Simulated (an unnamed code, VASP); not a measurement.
# Cross-check of Cu2O (Cuprite) between VASP and the unnamed code, part 2 of 2

One calculation is typed for both programs; each brings its own data sets and cutoff. How far apart do they land?

VASP 6.6.1 and the unnamed code.

So far. Step 4 (Comparison): The walks stopped with -0.01 GPa left in the unnamed code and 0.12 GPa in VASP; each walk ends within a tolerance, so the volume difference is uncertain by about these residues over the bulk modulus, most in soft cells.

The database entry behind the starting cell differs from later determinations by our own check (0.1 to 0.3 % short, probably kX units), so it need not match the best structure at ambient conditions.

## 5. VASP: relaxation of cell and atoms, r2SCAN with rVV10

Level of this step: r2SCAN with rVV10, no spin polarisation; plane waves and PAW (Cu, O) (VASP).

The relaxed volume is the usual yardstick between codes: its relative difference is about their pressure difference at one cell divided by the bulk modulus.

INCAR

```
SYSTEM = Cu2O
PREC = Accurate
ENCUT = 560
EDIFF = 1E-06
NELM = 100
ISMEAR = -1
SIGMA = 0.05
LREAL = .FALSE.
ALGO = Normal
METAGGA = R2SCAN
LUSE_VDW = .TRUE.
IVDW_NL = 2
BPARAM = 11.95
CPARAM = 0.0093
LASPH = .TRUE.
NBANDS = 34
LORBIT = 11
LWAVE = .FALSE.
LCHARG = .FALSE.
KPAR = 4
IBRION = 2
NSW = 60
ISIF = 3
EDIFFG = -0.01
```

POSCAR

```
Cu2O
1.0
    4.2600000000      0.0000000000      0.0000000000
    0.0000000000      4.2600000000      0.0000000000
    0.0000000000      0.0000000000      4.2600000000
Cu O
4 2
Direct
    0.2500000000      0.2500000000      0.2500000000
    0.2500000000      0.7500000000      0.7500000000
    0.7500000000      0.7500000000      0.2500000000
    0.7500000000      0.2500000000      0.7500000000
    0.0000000000      0.0000000000      0.0000000000
    0.5000000000      0.5000000000      0.5000000000
```

KPOINTS

```
Automatic mesh
0
Gamma
5 5 5
0 0 0
```

The projector-augmented-wave data sets are Cu and O (PBE family, release 64).

Command:

```sh
mpirun -np 4 vasp_std
```

Numbers of over 12 decimals in the logs are rounded to 6 here.

Log:

```text
[banner, memory and clock lines left out]
running    4 mpi-ranks, on    1 nodes
[...]
|                                                                             |
|               ----> ADVICE to this user running VASP <----                  |
|                                                                             |
|     You have switched on vdW-DFT.                                           |
|     This routine was written and supplied by Jiri Klimes. We recommend      |
|     that you carefully read and cite the following publications:            |
|       J. Klimes, D.R. Bowler, A. Michelides                                 |
|          J. Phys.: Cond Matt. 22 022201 (2010)                              |
|       J. Klimes, D.R. Bowler, A. Michelides                                 |
|          Phys. Rev. B. 83, 195131 (2011)                                    |
|     and references therein.                                                 |
|                                                                             |

[...]
DAV:   7    -0.565551340260E+02    0.16769E-05   -0.49147E-05   910   0.481E-02    0.494E-03
Total rVV10 correction in eV:      1.6508282    59.7069913
Total rVV10 correction in eV:      1.6508282    59.7069913
Total rVV10 correction in eV:      1.6508282    59.7069913
Total rVV10 correction in eV:      1.6508282    59.7069913
DAV:   8    -0.565551358326E+02   -0.18066E-05   -0.56617E-06   752   0.190E-02    0.453E-03
Total rVV10 correction in eV:      1.6508085    59.7069913
Total rVV10 correction in eV:      1.6508085    59.7069913
Total rVV10 correction in eV:      1.6508085    59.7069913
Total rVV10 correction in eV:      1.6508085    59.7069913
DAV:   9    -0.565551355950E+02    0.23759E-06   -0.87609E-07   372   0.158E-02
Total rVV10 correction in eV:      1.6507932    59.7069913
Total rVV10 correction in eV:      1.6507932    59.7069913
Total rVV10 correction in eV:      1.6507932    59.7069913
Total rVV10 correction in eV:      1.6507932    59.7069913
Total rVV10 correction in eV:      1.6508049    59.7069913
Total rVV10 correction in eV:      1.6508049    59.7069913
Total rVV10 correction in eV:      1.6508049    59.7069913
Total rVV10 correction in eV:      1.6508049    59.7069913
   3 F= -.56555136E+02 E0= -.56555129E+02  d E =-.465116E-02
[...]
reached required accuracy - stopping structural energy minimisation
```

OUTCAR, selected parts (step 5):

```text
  Total       -0.0108791     -0.0108791     -0.0108791     -0.0000000      0.0000000     -0.0000000
  in kB       -0.2282667     -0.2282667     -0.2282667     -0.0000000      0.0000000     -0.0000000
  external PRESSURE =      -0.2282667 kB  Pullay stress =       0.0000000 kB

 POSITION                                       TOTAL-FORCE (eV/Angst)
 -----------------------------------------------------------------------------------
      1.06062      1.06062      1.06062        -0.000000     -0.000000      0.000000
      1.06062      3.18186      3.18186         0.000000      0.000000      0.000000
      3.18186      3.18186      1.06062         0.000000      0.000000      0.000000
      3.18186      1.06062      3.18186        -0.000000     -0.000000     -0.000000
     -0.00000     -0.00000      0.00000         0.000000      0.000000     -0.000000
      2.12124      2.12124      2.12124         0.000000      0.000000     -0.000000
 -----------------------------------------------------------------------------------
    total drift:                                0.000000      0.000000      0.000000

  FREE ENERGIE OF THE ION-ELECTRON SYSTEM (eV)
  ---------------------------------------------------
  free  energy   TOTEN  =       -56.5551355950 eV

  energy  without entropy=      -56.5551222616  energy(sigma->0) =      -56.55512893

[... 2 parts as in an earlier step ...]

[... 2 further parts left out ...]
[key lines of the parts left out:]
E-fermi :   5.1487
```

## 6. The unnamed code: relaxation of cell and atoms, r2SCAN with rVV10

The same cell, functional, mesh and smearing now go to the unnamed code, which takes its cutoff from its data sets.

input.yaml

```yaml
crystal:
  lattice:
    - [4.26, 0.0, 0.0]
    - [0.0, 4.26, 0.0]
    - [0.0, 0.0, 4.26]
  atoms:
    - { symbol: Cu, position: [0.25, 0.25, 0.25] }
    - { symbol: Cu, position: [0.25, 0.75, 0.75] }
    - { symbol: Cu, position: [0.75, 0.75, 0.25] }
    - { symbol: Cu, position: [0.75, 0.25, 0.75] }
    - { symbol: O, position: [0.0, 0.0, 0.0] }
    - { symbol: O, position: [0.5, 0.5, 0.5] }
hamiltonian:
  xc: r2scan
  pseudopotentials: { kind: paw }
  dispersion: rvv10
kpoints:
  mp_grid: { grid: [5, 5, 5] }
scf:
  occupations: { method: fermi_dirac, width: 0.05 }
relax:
  f_tol: 0.01
  max_steps: 60
  cell: { stress_tol: 0.05 }
output:
  forces: true
  stress: true
```

Command:

```sh
dft run input.yaml --threads 4 --pin off --max-ram 9216MiB --backend cpu --events-out ev --progress --plain --runs-dir out
```

Log:

```text
[...]
Crystal: 6 atoms, lattice volume = 77.309 Å³
Basis set: ecut = 500 eV, 1935 PW (Γ), exchange–correlation on 144×144×144 points (64 copies of the dense FFT grid, shifted against one another)
Bands: 53, of which v1, the nominal top of the filled ones, is band 44 counted from 1 (43 counted from 0)
Symmetry: 48 space group operations
[...]
k-points: 10 of 125
[...]
--- Relaxed structure (4 steps of the walk, 4 accepted, 1 SCFs on fresh bases) ---
[...]
cell:  # Å, volume = 75.6731 Å³
    - [4.229741, 0, 0]
    - [0, 4.229741, 0]
    - [0, 0, 4.229741]
  atoms:
    - { symbol: Cu, position: [0.25, 0.25, 0.25] }
    - { symbol: Cu, position: [0.25, 0.75, 0.75] }
    - { symbol: Cu, position: [0.75, 0.75, 0.25] }
    - { symbol: Cu, position: [0.75, 0.25, 0.75] }
    - { symbol: O, position: [0, 0, 0] }
    - { symbol: O, position: [0.5, 0.5, 0.5] }
[key lines of the parts left out:]
SCF converged after 7 iterations
Free energy (F): -27655.001838 eV
Fermi energy:    11.607475 eV
P = ⅓ Tr σ = -0.0050 GPa (-0.050 kbar)
```

Wall time 13 s (4 threads of Arm Neoverse V1, shared host); peak memory 0.62 GiB; 47 s of CPU time.

## 7. Differences

What differs besides the data sets and the points named for the pairs above, as far as they apply: VASP keeps PBE cores, the unnamed code makes them for the functional; the cutoff is 500 eV in the unnamed code and 560 eV in VASP. Total energies have different zeros and are not compared.

Compared:

```
                                         quantity  unnamed  VASP  difference
                                      volume (Å³)   75.67  76.36     -0.90 %
edge a after relaxation, in the typed setting (Å)   4.230  4.242     -0.30 %
```

The walks stopped with -0.01 GPa left in the unnamed code and -0.02 GPa in VASP; each walk ends within a tolerance, so the volume difference is uncertain by about these residues over the bulk modulus, most in soft cells.

## 8. What came out

| Quantity | Value |
| --- | --- |
| difference in volume (relaxation of cell and atoms, PBE with D3(BJ)) | -0.55 % |
| difference in volume (relaxation of cell and atoms, r2SCAN with rVV10) | -0.90 % |

**Reading.** The difference in volume is -0.90 % (relaxation of cell and atoms, r2SCAN with rVV10), within the 1.2 % picked in this series as the mark of a large difference, as far as the stopping tolerances let one tell. Differences of this kind measure data sets and numerical settings, not the functional's error against experiment.

[Lines on the potential files, build, host, timing and source positions are cut from VASP's logs without a mark.]

[Logs are printed without paths, hosts, clocks, repeated set-up lines and the standing remarks that a program may print on its own settings, such as how far it seeks lower states.]

[Hosts, paths, dates, database ids (printed as entryN), source tags and the programs' standing remarks are cut or masked in the printed files.]
